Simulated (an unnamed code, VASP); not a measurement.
# CaF2 (Fluorite): VASP beside the unnamed code

Aim: how closely do two programs agree when they are given the same cell, functional and k mesh?

Calculated with the unnamed code; plane waves, with VASP 6.6.1 beside it; single point at PBEsol.

## Step 1: Starting point

Symmetry: Fm-3m, No. 225, cubic system. Conventional cell: a = 5.462 Å, b = 5.462 Å, c = 5.462 Å, α = 90.00°, β = 90.00°, γ = 90.00°. Nearest to Ca lie 8 F at 2.37 Å. Nearest to F lie 4 Ca at 2.37 Å. Farther neighbours and most contacts between anions are not listed.

Structure file:

```cif
data_structure
_symmetry_space_group_name_H-M 'Fm-3m'
_symmetry_Int_Tables_number 225
_cell_length_a 5.4620
_cell_length_b 5.4620
_cell_length_c 5.4620
_cell_angle_alpha 90.000
_cell_angle_beta 90.000
_cell_angle_gamma 90.000
_cell_volume 162.95
loop_
_atom_site_label
_atom_site_type_symbol
_atom_site_symmetry_multiplicity
_atom_site_Wyckoff_symbol
_atom_site_fract_x
_atom_site_fract_y
_atom_site_fract_z
_atom_site_occupancy
Ca1 Ca 4 a 0.00000 0.00000 0.00000 1
F1 F 8 c 0.25000 0.25000 0.75000 1
```

## Step 2: VASP: single point, PBEsol

With cell and atoms fixed, the geometry can't cause a difference; cores, projectors, grids and the points listed under the comparison can.

Lines of VASP's logs that name or quote its potential files are left out.

INCAR reads:

```
SYSTEM = CaF2
PREC = Accurate
ENCUT = 520
EDIFF = 1E-05
NELM = 100
ISMEAR = 0
SIGMA = 0.05
LREAL = .FALSE.
ALGO = Normal
GGA = PS
NBANDS = 18
LORBIT = 11
LWAVE = .FALSE.
LCHARG = .FALSE.
KPAR = 2
```

POSCAR reads:

```
CaF2
1.0
    0.0000000000      2.7310000000      2.7310000000
    2.7310000000      0.0000000000      2.7310000000
    2.7310000000      2.7310000000      0.0000000000
Ca F
1 2
Direct
    0.0000000000      0.0000000000      0.0000000000
    0.7500000000      0.7500000000      0.7500000000
    0.2500000000      0.2500000000      0.2500000000
```

KPOINTS reads:

```
Automatic mesh
0
Gamma
8 8 8
0 0 0
```

The projector-augmented-wave data sets are Ca_sv and F (PBE family, release 64).

Command:

```sh
$ mpirun -np 2 vasp_std
```

Numbers of over 12 decimals in the logs are rounded to 6 here.

The log of the run:

```text
[banner, memory and clock lines left out]
running    2 mpi-ranks, on    1 nodes
 distrk:  each k-point on    1 cores,    2 groups
 distr:  one band on    1 cores,    1 groups

 POSCAR found type information on POSCAR CaF
 POSCAR found :  2 types and       3 ions
|                                                                             |
|               ----> ADVICE to this user running VASP <----                  |
|                                                                             |
|     You enforced a specific xc type in the INCAR file but a different       |
|     [... a line on the potential file left out ...]
|     I HOPE YOU KNOW WHAT YOU ARE DOING!                                     |
|                                                                             |

 LDA part: xc-table for (Slater+PW92), standard interpolation
 POSCAR, INCAR and KPOINTS ok, starting setup
 FFT: planning ... GRIDC
 FFT: planning ... GRID_SOFT
 FFT: planning ... GRID
 WAVECAR not read
 entering main loop
       N       E                     dE             d eps       ncg     rms          rms(c)
DAV:   1     0.217004375367E+03    0.21700E+03   -0.13726E+04  1044   0.135E+03
DAV:   2    -0.784293710403E+01   -0.22485E+03   -0.21914E+03  1282   0.359E+02
DAV:   3    -0.186190299505E+02   -0.10776E+02   -0.10733E+02  1158   0.843E+01
DAV:   4    -0.189804703181E+02   -0.36144E+00   -0.36119E+00  1690   0.123E+01
DAV:   5    -0.189839298999E+02   -0.34596E-02   -0.34594E-02  1186   0.127E+00    0.739E+00
DAV:   6    -0.178962329019E+02    0.10877E+01   -0.48915E+00  1092   0.154E+01    0.306E+00
DAV:   7    -0.178847560046E+02    0.11477E-01   -0.13346E-01  1250   0.345E+00    0.166E+00
DAV:   8    -0.178942192239E+02   -0.94632E-02   -0.32326E-02  1296   0.203E+00    0.177E-01
DAV:   9    -0.178974588511E+02   -0.32396E-02   -0.75464E-03  1324   0.603E-01    0.140E-01
DAV:  10    -0.178981279553E+02   -0.66910E-03   -0.15033E-03  1120   0.323E-01    0.163E-02
DAV:  11    -0.178981366763E+02   -0.87210E-05   -0.45447E-05  1440   0.570E-02
   1 F= -.17898137E+02 E0= -.17898137E+02  d E =-.396464E-19
```

OUTCAR, selected parts (step 2):

```text
ion  position               nearest neighbor table
   1  0.000  0.000  0.000-   2 2.37   2 2.37   2 2.37   2 2.37   3 2.37   3 2.37   3 2.37   3 2.37

  LATTYP: Found a face centered cubic cell.
 ALAT       =     5.4620000000

 Subroutine GETGRP returns: Found 48 space group operations
 (whereof 48 operations were pure point group operations)

The static configuration has the point symmetry O_h .

 Found     29 irreducible k-points:

   k-points           NKPTS =     29   k-points in BZ     NKDIM =     29   number of bands    NBANDS=     18

   dimension x,y,z NGX =    30 NGY =   30 NGZ =   30
   dimension x,y,z NGXF=    60 NGYF=   60 NGZF=   60

   ENCUT  =  520.0 eV  38.22 Ry    6.18 a.u.   7.18  7.18  7.18*2*pi/ulx,y,z

   NELECT =      24.0000    total number of electrons

 k-points in reciprocal lattice and weights: Automatic mesh
   0.00000000  0.00000000  0.00000000       0.002
   0.12500000  0.00000000  0.00000000       0.016
   0.25000000  0.00000000  0.00000000       0.016
   0.37500000  0.00000000  0.00000000       0.016
   0.50000000  0.00000000  0.00000000       0.008
   0.12500000  0.12500000  0.00000000       0.012
   0.25000000  0.12500000  0.00000000       0.047
   0.37500000  0.12500000  0.00000000       0.047
   0.50000000  0.12500000  0.00000000       0.047
[...]
-0.37500000  0.50000000  0.12500000       0.023
  -0.25000000  0.50000000  0.25000000       0.012

 average (electrostatic) potential at core
       1 -45.6584       2 -76.7722       3 -76.7722

 E-fermi :  -0.7824

 k-point     1 :       0.0000    0.0000    0.0000
  band No.  band energies     occupation
    ...
      8      -3.2276      2.00000
      9      -3.2276      2.00000
     10      -1.3409      2.00000
     11      -1.3409      2.00000
     12      -1.3409      2.00000
     13       6.0066      0.00000
     14       8.0366      0.00000
     15       8.0366      0.00000
     16      10.1403      0.00000
     17      10.1403      0.00000
    ...

 k-point     2 :       0.1250    0.0000    0.0000
  band No.  band energies     occupation
    ...
      8      -3.1561      2.00000
      9      -3.0974      2.00000
     10      -1.5272      2.00000
     11      -1.4138      2.00000
     12      -1.4138      2.00000
     13       6.4104      0.00000
     14       8.0705      0.00000
     15       8.0705      0.00000
     16       9.9875      0.00000
     17      10.0996      0.00000
    ...

 k-point     3 :       0.2500    0.0000    0.0000
  band No.  band energies     occupation
    ...
      8      -2.9687      2.00000
      9      -2.7892      2.00000
     10      -1.9159      2.00000
     11      -1.5989      2.00000
     12      -1.5989      2.00000
     13       7.3263      0.00000
     14       8.1512      0.00000
     15       8.1512      0.00000
     16       9.7358      0.00000
     17      10.0012      0.00000
    ...

  Total       -0.4099058     -0.4099058     -0.4099058      0.0000000      0.0000000     -0.0000000
  in kB      -16.1212798    -16.1212798    -16.1212798      0.0000000      0.0000000     -0.0000000
  external PRESSURE =     -16.1212798 kB  Pullay stress =       0.0000000 kB

  energy-cutoff  :      520.00
  volume of cell :       40.74
      direct lattice vectors                 reciprocal lattice vectors
     0.000000000  2.731000000  2.731000000    -0.183083120  0.183083120  0.183083120
     2.731000000  0.000000000  2.731000000     0.183083120 -0.183083120  0.183083120
     2.731000000  2.731000000  0.000000000     0.183083120  0.183083120 -0.183083120

 POSITION                                       TOTAL-FORCE (eV/Angst)
 -----------------------------------------------------------------------------------
      0.00000      0.00000      0.00000        -0.000000      0.000000     -0.000000
      4.09650      4.09650      4.09650        -0.000000     -0.000000      0.000000
      1.36550      1.36550      1.36550         0.000000      0.000000     -0.000000
 -----------------------------------------------------------------------------------
    total drift:                                0.000000     -0.000000      0.000000

  FREE ENERGIE OF THE ION-ELECTRON SYSTEM (eV)
  ---------------------------------------------------
  free  energy   TOTEN  =       -17.8981366763 eV

  energy  without entropy=      -17.8981366763  energy(sigma->0) =      -17.89813668

 total charge
# of ion       s       p       d       tot
------------------------------------------
    1        2.021   5.867   0.220   8.108
    2        1.731   4.374   0.000   6.105
    3        1.731   4.374   0.000   6.105
--------------------------------------------------
tot          5.483  14.615   0.220  20.318

[... 3 further parts left out ...]
```

The run ends at a pressure of -1.61 GPa.

## Step 3: unnamed code: single point, PBEsol

The unnamed code runs on its default PAW (the set named soft_2) files.

The same cell, functional, mesh and smearing now go to the unnamed code, which takes its cutoff from its data sets.

input.yaml reads:

```yaml
crystal:
  lattice:
    - [0.0, 2.731, 2.731]
    - [2.731, 0.0, 2.731]
    - [2.731, 2.731, 0.0]
  atoms:
    - { symbol: Ca, position: [0.0, 0.0, 0.0] }
    - { symbol: F, position: [0.75, 0.75, 0.75] }
    - { symbol: F, position: [0.25, 0.25, 0.25] }
hamiltonian:
  xc: pbesol
  pseudopotentials: { kind: paw }
kpoints:
  mp_grid: { grid: [8, 8, 8] }
scf:
  occupations: { method: gaussian, width: 0.05 }
  n_extra_bands: 4
output:
  forces: true
  stress: true
  eigenvalues: true
```

Command:

```sh
$ dft run input.yaml --threads 2 --pin off --max-ram 4608MiB --backend cpu --events-out ev --progress --plain --runs-dir out
```

The log of the run:

```text
scf.n_extra_bands = 4 over 12 filled bands (N_el = 24.0): the run solves 16 bands
Engine: dft, aarch64-unknown-linux-gnu
Pseudopotentials: kind: paw
Pseudopotential: Ca, paw, valence charge 10, recommended cutoff 420 eV (normal), Ca.paw
Pseudopotential: F, paw, valence charge 7, recommended cutoff 420 eV (normal), F.paw
Functional definition: PBEsol
  exchange = pbesol_x
  correlation = pbesol_c
Crystal: 3 atoms, lattice volume = 40.738 Å³
Basis set: ecut = 420 eV, 821 PW (Γ), exchange–correlation on 54×54×54 points (8 copies of the dense FFT grid, shifted against one another)
Bands: 16, of which v1, the nominal top of the filled ones, is band 12 counted from 1 (11 counted from 0)
Symmetry: 48 space group operations
Space group: Fm-3m (ITA 225), of the structure as read, at distance tolerance 3.4e-5 Å
k-points: 29 of 512
Non-local potential: Ca, projectors of the file, l = 0: 3, l = 1: 2, l = 2: 2
Non-local potential: F, projectors of the file, l = 0: 2, l = 1: 2, l = 2: 1
PAW form: soft (Blöchl's): semilocal exchange-correlation on the pseudo side does not see the compensation charge
PAW frozen core: Ca, regenerated for the run's functional, and the local potential with it (the file was generated under x = pbe(κ = 0.804, μ = 0.219515), c = pbe(β = 0.066725))
PAW frozen core: F, regenerated for the run's functional, and the local potential with it (the file was generated under x = pbe(κ = 0.804, μ = 0.219515), c = pbe(β = 0.066725))
PAW one-centre angular grid: Ca, 110 points (default); XC on 64 Gauss nodes
PAW one-centre angular grid: F, 110 points (default); XC on 64 Gauss nodes
Initial density: superposition of atomic densities (neutral atoms: chi_scale 0, normalization atom), corrected by the library's trained network
Initial wavefunctions: pseudopotential atomic-orbital guess
Functional: x = pbesol(κ = 0.804, μ = 0.123457), c = pbesol(β = 0.046)
SCF iter   1: F=—  HF=-3400.897146 eV  |F-HF|=—  |Δ(HF+E_count)|=         —  Δρ=1.36e-2  dr2=4.71e-2  ethr=1.77e-3  ⟨swp⟩=6.8  Hψ=2851  notcnv=0
preconditioner: auto → none  [insulator: Δε(μ)=6.947 eV  Ē_g=18.213 eV  σ=0.050 eV  W_gap=1.00  n_scr=14 (ndim 8)  ℏωp=27.3 eV  f_vac=0.118  D(μ)=0.00/eV (n_scr^D=0)  ε∞_Penn≈3.2]
SCF iter   2: F=—  HF=-3400.884400 eV  |F-HF|=—  |Δ(HF+E_count)|=   1.27e-2  Δρ=5.96e-3  dr2=7.90e-3  ethr=1.96e-4  ⟨swp⟩=2.0  Hψ=1128  notcnv=0
SCF iter   3: F=—  HF=-3400.882003 eV  |F-HF|=—  |Δ(HF+E_count)|=   2.40e-3  Δρ=7.64e-4  dr2=1.64e-4  ethr=3.29e-5  ⟨swp⟩=2.0  Hψ=788  notcnv=0
SCF iter   4: F=—  HF=-3400.882024 eV  |F-HF|=—  |Δ(HF+E_count)|=   2.18e-5  Δρ=2.64e-4  dr2=8.19e-6  ethr=6.83e-7  ⟨swp⟩=2.8  Hψ=806  notcnv=0
SCF iter   5: F=—  HF=-3400.881883 eV  |F-HF|=—  |Δ(HF+E_count)|=   1.41e-4  Δρ=4.21e-5  dr2=5.32e-7  ethr=3.41e-8  ⟨swp⟩=2.0  Hψ=725  notcnv=0
SCF iter   6: F=-3400.881883 eV  HF=-3400.881883 eV  |F-HF|=2.23e-9  |Δ(HF+E_count)|=   4.21e-8  Δρ=5.52e-6  dr2=7.45e-9  ethr=4.17e-10  ⟨swp⟩=5.0  Hψ=2170  notcnv=0
SCF 1 converged in 6 iterations: F = -3400.881883 eV  dr2 = 7.45e-9
  greatest PAW one-centre occupation: 0.996 electrons in one spin orbital (limit 2), on the Ca atom at site 0 (counted from 0), in its partial waves of l = 0
SCF converged after 6 iterations
Free energy (F): -3400.881883 eV
Harris-Foulkes:  -3400.881883 eV  (|F-HF|=2.23e-9)
Internal energy: -3400.881883 eV  (E = F + TS)
E sigma→0 (E₀):  -3400.881883 eV
Fermi energy:    6.769267 eV
--- Per-component energies (eV) ---
  E_band       = -187.795387
  E_kinetic    = 691.825060
  E_local      = -1785.434063  (includes V_loc(G=0)·N_el)
  E_nonlocal   = 211.832876
  E_hartree    = 632.796124
  E_xc         = -294.562252
  E_vxc        = -375.095332  (∫ρ·V_xc dr)
  E_paw        = -1224.156986  (= ΣΔE_a)
  E_vpaw       = -196.522515  (= ΣTr[D̂ρ^β])
  E_aug_tail   = 0.004041  (compensation charges beyond the density's cutoff)
  E_ewald      = -1633.390363
  E_core_change = 0.203680  (= ΣΔE_core)
  E_smearing   = -0.000000  (= −TS)
  E_closure    = -0.000000  (closes the sum)
  Σ components = -3400.881883   (vs F -3400.881883, Δ=0.00e0)
--- Forces (eV/Å), atoms counted from 1 ---
  atom   1  Ca    -0.00000000     0.00000000     0.00000000
  atom   2  F      0.00000000    -0.00000000     0.00000000
  atom   3  F      0.00000000    -0.00000000     0.00000000
  max |Σ_I F_I| component: 5.78e-18 eV/Å
--- Stress (GPa, compression-positive) ---
       -1.876034      -0.000000      -0.000000
        0.000000      -1.876034       0.000000
        0.000000      -0.000000      -1.876034
  P = ⅓ Tr σ = -1.8760 GPa (-18.760 kbar)
--- Band table (eV; the first three rows and the last of 29) ---
  k-point 0: bands = [... 8 lower, 1.0729, 2.9547, 2.9547, 2.9547, 10.3265, 12.3413, 12.3413, 14.4380]
  k-point 1: bands = [... 8 lower, 1.2028, 2.7685, 2.8814, 2.8814, 10.7298, 12.3749, 12.3749, 14.2861]
  k-point 2: bands = [... 8 lower, 1.5085, 2.3817, 2.6963, 2.6963, 11.6436, 12.4550, 12.4550, 14.0363]
  k-point 28: bands = [... 8 lower, 2.1568, 2.1568, 2.9292, 3.1206, 11.5718, 12.9402, 13.1100, 13.1100]
```

The job ended after 0.59 s (2 threads of Arm Neoverse V2, shared host; peak memory 0.28 GiB; 1.1 s of CPU time).

Reading the cycles: dr2 is the Hartree energy of the density residual (eV), the measure of convergence; HF is the Harris–Foulkes estimate of the energy, which meets the free energy F at convergence.

The run ends at a pressure of -1.88 GPa.

## Step 4: Side by side

Known differences besides the PAW data sets themselves: the cutoff is 420 eV in the unnamed code and 520 eV in VASP; the unnamed code makes its cores anew for this functional, VASP keeps those of its PBE data sets; VASP leaves aspherical gradient terms in its spheres out (LASPH is not set), the unnamed code keeps them. Total energies have different zeros and are not compared.

Both answers:

| quantity | unnamed code | VASP | difference |
| --- | --- | --- | --- |
| pressure (GPa) | -1.88 | -1.61 | -0.26 |
| gap on the k mesh (eV) | 7.115 | 7.089 | +0.026 |

The unnamed code's pressure holds a Pulay correction of 0.62 GPa; VASP's holds none.

## Step 5: Outcome

| Quantity | Value |
| --- | --- |
| difference in gap on the k mesh (single point, PBEsol) | 0.026 eV |

The difference in gap on the k mesh is 0.026 eV (single point, PBEsol), within the 0.08 eV picked in this series as the mark of a large difference. Differences of this kind measure data sets and numerical settings, not the functional's error against experiment.

[Lines on the potential files, build, host, timing and source positions are cut from VASP's logs without a mark.]

[Logs are printed without paths, hosts, clocks, repeated set-up lines and the standing remarks that a program may print on its own settings, such as how far it seeks lower states.]

[Hosts, paths, dates, database ids (printed as entryN), source tags and the programs' standing remarks are cut or masked in the printed files.]
